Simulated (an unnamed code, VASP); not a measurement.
# Cross-check of In4Ga5N9 (In0.45Ga0.55N, wurtzite) between VASP and the unnamed code, part 2 of 3

One calculation is typed for both programs; each brings its own data sets. How far apart do they land? The cell is invented: As first built, before any earlier steps moved the atoms or strained the cell (in the runner's words): 3x3x1 conventional cells of the GaN type (36 atoms: 18 N, 10 Ga, 8 In); Ga/In share their sites, the best of 600 random draws by like-pair counts in two shells; start lattice by linear mixing of the end members' cells; atoms moved at random by 0.02 A. It may not be a known or stable phase. Of the first pair: The structure shown is the end of the unnamed-code relaxation below.

VASP 6.6.1 and the unnamed code.

So far: Starting point; the unnamed code: relaxation, PBE with D3(BJ).

## Step 3: VASP: single point, PBE with D3(BJ), relaxed cell

Level of this step: PBE with D3(BJ); plane waves and PAW (N, Ga_d, In_d); invented cell (VASP).

The same cell, functional, mesh and smearing now go to VASP, with its own data sets.

Lines of VASP's logs that name or quote its potential files are left out.

File INCAR:

```
SYSTEM = In4Ga5N9
PREC = Accurate
ENCUT = 600
EDIFF = 1E-06
NELM = 120
ISMEAR = -1
SIGMA = 0.01
LREAL = Auto
ALGO = Normal
GGA = PE
IVDW = 12
NBANDS = 188
LORBIT = 11
LWAVE = .FALSE.
LCHARG = .FALSE.
ISIF = 2
LASPH = .TRUE.
GGA_COMPAT = .FALSE.
EFERMI = MIDGAP
KPAR = 4
```

File POSCAR:

```
In4Ga5N9
1.0
   10.0820500000      0.0217980000      0.0011600000
   -5.0221470000      8.7197210000     -0.0026120000
    0.0006280000     -0.0012640000      5.4198420000
N Ga In
18 10 8
Direct
    0.0915000000      0.2103000000      0.3589600000
    0.2355700000      0.1318800000      0.8984300000
    0.1057200000      0.5519400000      0.3584200000
    0.2045800000      0.4348200000      0.8976000000
    0.0931000000      0.8835000000      0.3942200000
    0.2134300000      0.7610000000      0.8958500000
    0.4655200000      0.2335600000      0.3631900000
    0.5682900000      0.1316600000      0.8626400000
    0.4505400000      0.5450800000      0.3954200000
    0.5673700000      0.4388100000      0.8613500000
    0.4527100000      0.9083300000      0.3957400000
    0.5719500000      0.7863800000      0.8947800000
    0.7719700000      0.2056300000      0.3634400000
    0.8879300000      0.1101700000      0.8656500000
    0.7711400000      0.5659700000      0.3624600000
    0.8852000000      0.4428600000      0.9010100000
    0.7947800000      0.8982000000      0.3610900000
    0.8700800000      0.7684200000      0.8622000000
    0.1027100000      0.2194800000      0.9994800000
    0.1020500000      0.5477500000      0.0032200000
    0.4569800000      0.2314400000      0.9968200000
    0.5641600000      0.1209300000      0.4974700000
    0.5635500000      0.4447100000      0.4971100000
    0.7797500000      0.2215600000      0.9971600000
    0.8856300000      0.1066800000      0.4938500000
    0.7756900000      0.5558300000      0.9971900000
    0.7842800000      0.8937500000      0.9972000000
    0.8809400000      0.7769000000      0.4968400000
    0.2295700000      0.1191400000      0.4956700000
    0.2154700000      0.4368900000      0.5006700000
    0.1025700000      0.8888500000      0.9971400000
    0.2189100000      0.7761400000      0.5008700000
    0.4451100000      0.5491200000      0.9968900000
    0.4496600000      0.8995100000      0.9986000000
    0.5656400000      0.7831000000      0.4972900000
    0.8790500000      0.4398300000      0.4978400000
```

File KPOINTS:

```
Automatic mesh
0
Gamma
2 2 4
0 0 0
```

Potentials, in the order of the species: N, Ga_d and In_d (PBE family, release 64).

Launch:

```sh
mpirun -np 4 vasp_std
```

Numbers of over 12 decimals in the logs are rounded to 6 here.

The log of the run:

```text
[banner, memory and clock lines left out]
running    4 mpi-ranks, on    1 nodes
[...]
LDA part: xc-table for (Slater+PW92), standard interpolation
 POSCAR, INCAR and KPOINTS ok, starting setup
[...]
entering main loop
       N       E                     dE             d eps       ncg     rms          rms(c)
DAV:   1     0.594116809704E+04    0.59412E+04   -0.13867E+05  4656   0.314E+03
DAV:   2     0.150132150289E+04   -0.44398E+04   -0.42152E+04  4512   0.951E+02
DAV:   3     0.499603215037E+02   -0.14514E+04   -0.13765E+04  5264   0.369E+02
DAV:   4    -0.217649452434E+03   -0.26761E+03   -0.25972E+03  5644   0.150E+02
[...]
DAV:  16    -0.205809684129E+03   -0.10435E-04   -0.17110E-04  6504   0.109E-01    0.261E-02
DAV:  17    -0.205809682247E+03    0.18822E-05   -0.30647E-05  5984   0.762E-02    0.175E-02
DAV:  18    -0.205809681392E+03    0.85474E-06   -0.90346E-06  4848   0.491E-02
   1 F= -.21496788E+03 E0= -.21496788E+03  d E =-.375410E-14
```

From OUTCAR (step 3):

```text
 Edisp (eV)   -9.15820

  Total       0.14501     0.14640     0.35607    -0.03166     0.01936     0.02621
  in kB       0.48701     0.49167     1.19581    -0.10633     0.06501     0.08801
  external pressure =        0.72 kB  Pullay stress =        0.00 kB

 POSITION                                       TOTAL-FORCE (eV/Angst)
 -----------------------------------------------------------------------------------
     -0.13342      1.83530      1.94506        -0.010685     -0.005259     -0.007249
      1.71327      1.15396      4.86928         0.006407      0.003822      0.006849
     -1.70582      4.81461      1.94126         0.003113      0.004104     -0.010125
     -0.12058      3.79483      4.86395        -0.008442     -0.001855      0.005351
     -3.49818      7.70540      2.13441        -0.009505     -0.004906      0.014858
     -1.66948      6.63923      4.85363         0.002849     -0.008709      0.007434
      3.52065      2.04627      1.96836         0.005061      0.000139     -0.001381
      5.06885      1.15934      4.67569        -0.006265      0.003529     -0.007733
      1.80514      4.76227      2.14221         0.005607     -0.007943      0.014946
      3.51703      3.83758      4.66789         0.005455     -0.007633     -0.008407
      0.00273      7.92975      2.14300        -0.007225      0.014546      0.014075
      1.81767      6.86835      4.84818         0.008072      0.006041      0.012578
      6.75056      1.80940      1.97015        -0.003545     -0.008933     -0.000295
      8.39941      0.97891      4.69243         0.001419      0.001697     -0.011455
[...]
-----------------------------------------------------------------------------------
    total drift:                                0.018539     -0.022960     -0.000083

  FREE ENERGIE OF THE ION-ELECTRON SYSTEM (eV)
  ---------------------------------------------------
  free  energy   TOTEN  =      -214.9678809478 eV

  energy  without entropy=     -214.9678809478  energy(sigma->0) =     -214.96788095

[... 3 further parts left out ...]
[key lines of the parts left out:]
E-fermi :   6.2854
```

The run ends at a pressure of 0.07 GPa, with forces up to 0.023 eV/Å.

## Step 4: Differences

Known differences besides the potentials themselves: the cutoff is 420 eV in the unnamed code and 600 eV in VASP (PREC = Accurate, projectors in real space); the unnamed code's pressure holds a Pulay correction, VASP's none. Total energies have different zeros and are not compared.

The two programs side by side:

| quantity | unnamed code | VASP | difference |
| --- | --- | --- | --- |
| pressure (GPa) | 0.02 | 0.07 | -0.05 |
| gap on the k mesh (eV) | 0.618 | 0.614 | +0.004 |

The largest component of a force difference here is 18 meV/Å. A gap on the mesh is an upper bound, since the band edges may lie between its points.

## Step 5: unnamed code: relaxation, PBE

The two programs are compared at the cell with which this relaxation starts, whose forces are those of its first step. The cell compared in this pair holds 469.48 Å³, against 477.07 Å³ for the pair before.

The structure compared here is the start of the unnamed-code relaxation; VASP solves that cell, so the two are compared at the walk's first step.

File input.yaml:

```yaml
crystal:
  lattice:
    - [10.01655, 0.0, 0.0]
    - [-5.00827, 8.67459, 0.0]
    - [0.0, 0.0, 5.40315]
  atoms:
    - { symbol: "N", position: [0.11153, 0.22238, 0.37381] }
    - { symbol: "N", position: [0.22256, 0.10716, 0.87104] }
    - { symbol: "N", position: [0.10771, 0.55408, 0.37316] }
    - { symbol: "N", position: [0.22421, 0.44681, 0.87211] }
    - { symbol: "N", position: [0.11371, 0.89376, 0.37805] }
    - { symbol: "N", position: [0.22008, 0.7796, 0.87552] }
    - { symbol: "N", position: [0.44512, 0.22316, 0.37829] }
    - { symbol: "N", position: [0.55746, 0.11354, 0.87653] }
    - { symbol: "N", position: [0.44705, 0.55698, 0.37202] }
    - { symbol: "N", position: [0.55494, 0.4489, 0.87203] }
    - { symbol: "N", position: [0.44364, 0.89139, 0.3793] }
    - { symbol: "N", position: [0.55684, 0.78085, 0.87323] }
    - { symbol: "N", position: [0.77561, 0.2192, 0.38273] }
    - { symbol: "N", position: [0.89013, 0.1129, 0.86932] }
    - { symbol: "N", position: [0.77689, 0.55158, 0.37277] }
    - { symbol: "N", position: [0.89211, 0.44792, 0.88121] }
    - { symbol: "N", position: [0.77646, 0.88608, 0.3767] }
    - { symbol: "N", position: [0.8891, 0.77965, 0.87711] }
    - { symbol: Ga, position: [0.11562, 0.22391, 0.99984] }
    - { symbol: Ga, position: [0.112, 0.55509, 0.99864] }
    - { symbol: Ga, position: [0.4433, 0.22188, 0.99805] }
    - { symbol: Ga, position: [0.55419, 0.10788, 0.49857] }
    - { symbol: Ga, position: [0.55608, 0.44284, 0.4965] }
    - { symbol: Ga, position: [0.78097, 0.22118, 0.00672] }
    - { symbol: Ga, position: [0.88953, 0.11242, 0.5035] }
    - { symbol: Ga, position: [0.77581, 0.5539, 0.00055] }
    - { symbol: Ga, position: [0.77873, 0.89078, 0.99849] }
    - { symbol: Ga, position: [0.88804, 0.77846, 0.49749] }
    - { symbol: In, position: [0.22092, 0.11192, 0.49874] }
    - { symbol: In, position: [0.22073, 0.44655, 0.49934] }
    - { symbol: In, position: [0.10592, 0.88723, 0.00383] }
    - { symbol: In, position: [0.22157, 0.77631, 0.50093] }
    - { symbol: In, position: [0.44281, 0.55481, 0.00151] }
    - { symbol: In, position: [0.44471, 0.89312, 0.99051] }
    - { symbol: In, position: [0.55357, 0.77989, 0.50133] }
    - { symbol: In, position: [0.89347, 0.44601, 0.50429] }
kpoints:
  mp_grid: { grid: [2, 2, 4] }
hamiltonian:
  xc: pbe
scf:
  occupations: { method: fermi_dirac, width: 0.01 }
output:
  forces: true
  stress: true
relax:
  f_tol: 0.02
  max_steps: 45
  cell: { stress_tol: 0.1 }
```

Launch:

```sh
dft run input.yaml --threads 8 --pin off --max-ram 15360MiB --backend cpu --events-out ev --progress --plain --runs-dir out
```

The log of the run:

```text
[...]
Crystal: 36 atoms, lattice volume = 469.477 Å³
Basis set: ecut = 420 eV, 9091 PW (Γ), exchange–correlation on 144×144×80 points (8 copies of the dense FFT grid, shifted against one another)
Bands: 198, of which v1, the nominal top of the filled ones, is band 162 counted from 1 (161 counted from 0)
Symmetry: 1 space group operations
[...]
- { symbol: In, position: [0.228921, 0.118784, 0.495663] }
    - { symbol: In, position: [0.215619, 0.437093, 0.500586] }
    - { symbol: In, position: [0.102599, 0.888571, -0.00261313] }
    - { symbol: In, position: [0.218958, 0.776217, 0.500891] }
    - { symbol: In, position: [0.445314, 0.549263, -0.00267909] }
    - { symbol: In, position: [0.449701, 0.899219, 0.998840] }
    - { symbol: In, position: [0.565740, 0.783180, 0.497693] }
    - { symbol: In, position: [0.879500, 0.440084, 0.497523] }
[key lines of the parts left out:]
SCF converged after 5 iterations
Free energy (F): -89530.760734 eV
Fermi energy:    9.567536 eV
P = ⅓ Tr σ = 0.0026 GPa (0.026 kbar)
```

It took 2 min on 8 threads of Arm Neoverse V2, shared host; peak memory 3.2 GiB.

## Step 6: VASP: single point, PBE, start cell, pair 2

The same cell, functional, mesh and smearing now go to VASP, with its own data sets.

Edit INCAR of step 3 so:

```diff
@@ -2,3 +2,3 @@
 PREC = Accurate
-ENCUT = 600
+ENCUT = 520
 EDIFF = 1E-06
@@ -10,3 +10,2 @@
 GGA = PE
-IVDW = 12
 NBANDS = 188
```

File POSCAR:

```
In4Ga5N9
1.0
   10.0165500000      0.0000000000      0.0000000000
   -5.0082700000      8.6745900000      0.0000000000
    0.0000000000      0.0000000000      5.4031500000
N Ga In
18 10 8
Direct
    0.1115319023      0.2223851502      0.3738189760
    0.2225620672      0.1071635662      0.8710474445
    0.1077089943      0.5540780602      0.3731526980
    0.2242138099      0.4468107426      0.8721023847
    0.1137108581      0.8937598203      0.3780572444
    0.2200798986      0.7795988052      0.8755263134
    0.4451166437      0.2231575210      0.3782978448
    0.5574605528      0.1135385073      0.8765257304
    0.4470523018      0.5569830966      0.3720237269
    0.5549414582      0.4488972966      0.8720283538
    0.4436354929      0.8913850683      0.3792972618
    0.5568418685      0.7808553488      0.8732313558
    0.7756093696      0.2192034436      0.3827211904
    0.8901324386      0.1129044716      0.8693262264
    0.7768886536      0.5515765010      0.3727640358
    0.8921126928      0.4479174232      0.8812081841
    0.7764588626      0.8860822241      0.3767061807
    0.8890957713      0.7796449169      0.8771179775
    0.1156172424      0.2239068359      0.9998426844
    0.1119999602      0.5550925173      0.9986396824
    0.4432987943      0.2218779216      0.9980474353
    0.5541911777      0.1078782974      0.4985610246
    0.5560784917      0.4428451373      0.4965066674
    0.7809677690      0.2211747183      0.0067183032
    0.8895309473      0.1124202988      0.5035025865
    0.7758166736      0.5539051413      0.0005552317
    0.7787306886      0.8907856164      0.9984916206
    0.8880428439      0.7784575409      0.4974875767
    0.2209192394      0.1119245982      0.4987461018
    0.2207267906      0.4465456004      0.4993383489
    0.1059259441      0.8872350163      0.0038310985
    0.2215719832      0.7763133474      0.5009300130
    0.4428081353      0.5548043193      0.0015176332
    0.4447097392      0.8931142567      0.9905147923
    0.5535723060      0.7798870033      0.5013371829
    0.8934678234      0.4460153160      0.5042984185
```

KPOINTS is that of step 3.

Launch:

```sh
mpirun -np 4 vasp_std
```

The log of the run:

```text
[... set-up lines as in an earlier step ...]
 entering main loop
       N       E                     dE             d eps       ncg     rms          rms(c)
DAV:   1     0.562419943368E+04    0.56242E+04   -0.12705E+05  4600   0.289E+03
DAV:   2     0.138619248722E+04   -0.42380E+04   -0.40392E+04  4512   0.870E+02
DAV:   3     0.241882349716E+02   -0.13620E+04   -0.12902E+04  5304   0.346E+02
DAV:   4    -0.217670834986E+03   -0.24186E+03   -0.23536E+03  5672   0.140E+02
[...]
DAV:  19    -0.200755065584E+03    0.25952E-05   -0.29716E-06  3576   0.378E-02    0.124E-02
DAV:  20    -0.200755064346E+03    0.12380E-05   -0.56608E-06  5120   0.369E-02    0.465E-03
DAV:  21    -0.200755064627E+03   -0.28085E-06   -0.57475E-06  3944   0.114E-02
   1 F= -.20075506E+03 E0= -.20075506E+03  d E =-.514848E-15
```

Parts of OUTCAR (step 6):

```text
  Total       29.9595840     27.0387943     35.5808760      0.6570549      0.4969325      0.4944624
  in kB      102.2426781     92.2749376    121.4263872      2.2423224      1.6958749      1.6874453
  external PRESSURE =     105.3146676 kB  Pullay stress =       0.0000000 kB

 POSITION                                       TOTAL-FORCE (eV/Angst)
 -----------------------------------------------------------------------------------
      0.00340      1.92910      2.01980        -2.435130     -0.799595     -1.686191
      1.69260      0.92960      4.70640        -0.100797      2.921713      2.476335
     -1.69610      4.80640      2.01620         0.775394      0.640727     -2.782395
      0.00810      3.87590      4.71210        -2.441592     -1.490648      2.145083
     -3.33720      7.75300      2.04270        -1.960054     -2.215983      1.106017
     -1.70000      6.76270      4.73060         0.255311     -2.669350      1.314120
      3.34090      1.93580      2.04400         2.065423      0.998109     -1.077381
      5.01520      0.98490      4.73600         0.013611      2.905710     -0.916705
      1.68840      4.83160      2.01010         1.580979     -1.384700      1.845098
      3.31040      3.89400      4.71170         2.640850     -1.831405     -0.882767
     -0.02060      7.73240      2.04940        -0.094353      2.286307      0.114037
      1.66690      6.77360      4.71820         1.992447      0.874333      1.767407
      6.67110      1.90150      2.06790         0.196064     -2.020605     -0.971999
      8.35060      0.97940      4.69710         0.256997      0.035183      0.621607
[...]
-----------------------------------------------------------------------------------
    total drift:                               -0.024401      0.011747      0.040956

  FREE ENERGIE OF THE ION-ELECTRON SYSTEM (eV)
  ---------------------------------------------------
  free  energy   TOTEN  =      -200.7550646270 eV

  energy  without entropy=     -200.7550646270  energy(sigma->0) =     -200.75506463

[... 1 part as in an earlier step ...]

[... 2 further parts left out ...]
[key lines of the parts left out:]
E-fermi :   6.5476
```

The run ends at a pressure of 10.53 GPa, with forces up to 3.8 eV/Å.

## Step 7: Comparison

What differs besides the data sets and the points named for the pairs above, as far as they apply: the cutoff is 420 eV in the unnamed code and 520 eV in VASP (PREC = Accurate, projectors in real space). Total energies have different zeros and are not compared.

Forces on 10 of the 36 atoms, those with the largest forces and the largest differences (eV/Å; atoms numbered as in POSCAR):

| atom | unnamed code x, y, z | VASP x, y, z |
| --- | --- | --- |
| N1 | -2.439, -0.797, -1.686 | -2.435, -0.800, -1.686 |
| N2 | -0.103, 2.924, 2.481 | -0.101, 2.922, 2.476 |
| N4 | -2.445, -1.495, 2.148 | -2.442, -1.491, 2.145 |
| N5 | -1.962, -2.223, 1.108 | -1.960, -2.216, 1.106 |
| N8 | 0.014, 2.911, -0.916 | 0.014, 2.906, -0.917 |
| N10 | 2.645, -1.834, -0.879 | 2.641, -1.831, -0.883 |
| N18 | -2.640, -1.701, -1.198 | -2.632, -1.696, -1.198 |
| In31 | 0.277, -0.020, -0.014 | 0.268, -0.040, -0.017 |
| In32 | -0.584, 0.105, -0.569 | -0.598, 0.103, -0.551 |
| In34 | 0.178, -0.379, 0.918 | 0.174, -0.366, 0.915 |

The forces differ by 4.7 meV/Å r.m.s., which is 0.4 % of the r.m.s. force of 1.218 eV/Å (both taken over all components).

## Step 8: unnamed code: relaxation, PBE

This run makes the geometry at which the two programs are then compared. The cell compared in this pair holds 487.22 Å³, against 469.48 Å³ for the pair before.

The structure compared here is the end of the unnamed-code relaxation.

This is the run of step 5 again, met here at its other cell.

(Continued in part 3 of 3.)

[Lines on the potential files, build, host, timing and source positions are cut from VASP's logs without a mark.]

[Logs are printed without paths, hosts, clocks, repeated set-up lines and the standing remarks that a program may print on its own settings, such as how far it seeks lower states.]

[Hosts, paths, dates, database ids (printed as entryN), source tags and the programs' standing remarks are cut or masked in the printed files.]

[VASP runs that did not converge can be left out without a line of their own.]
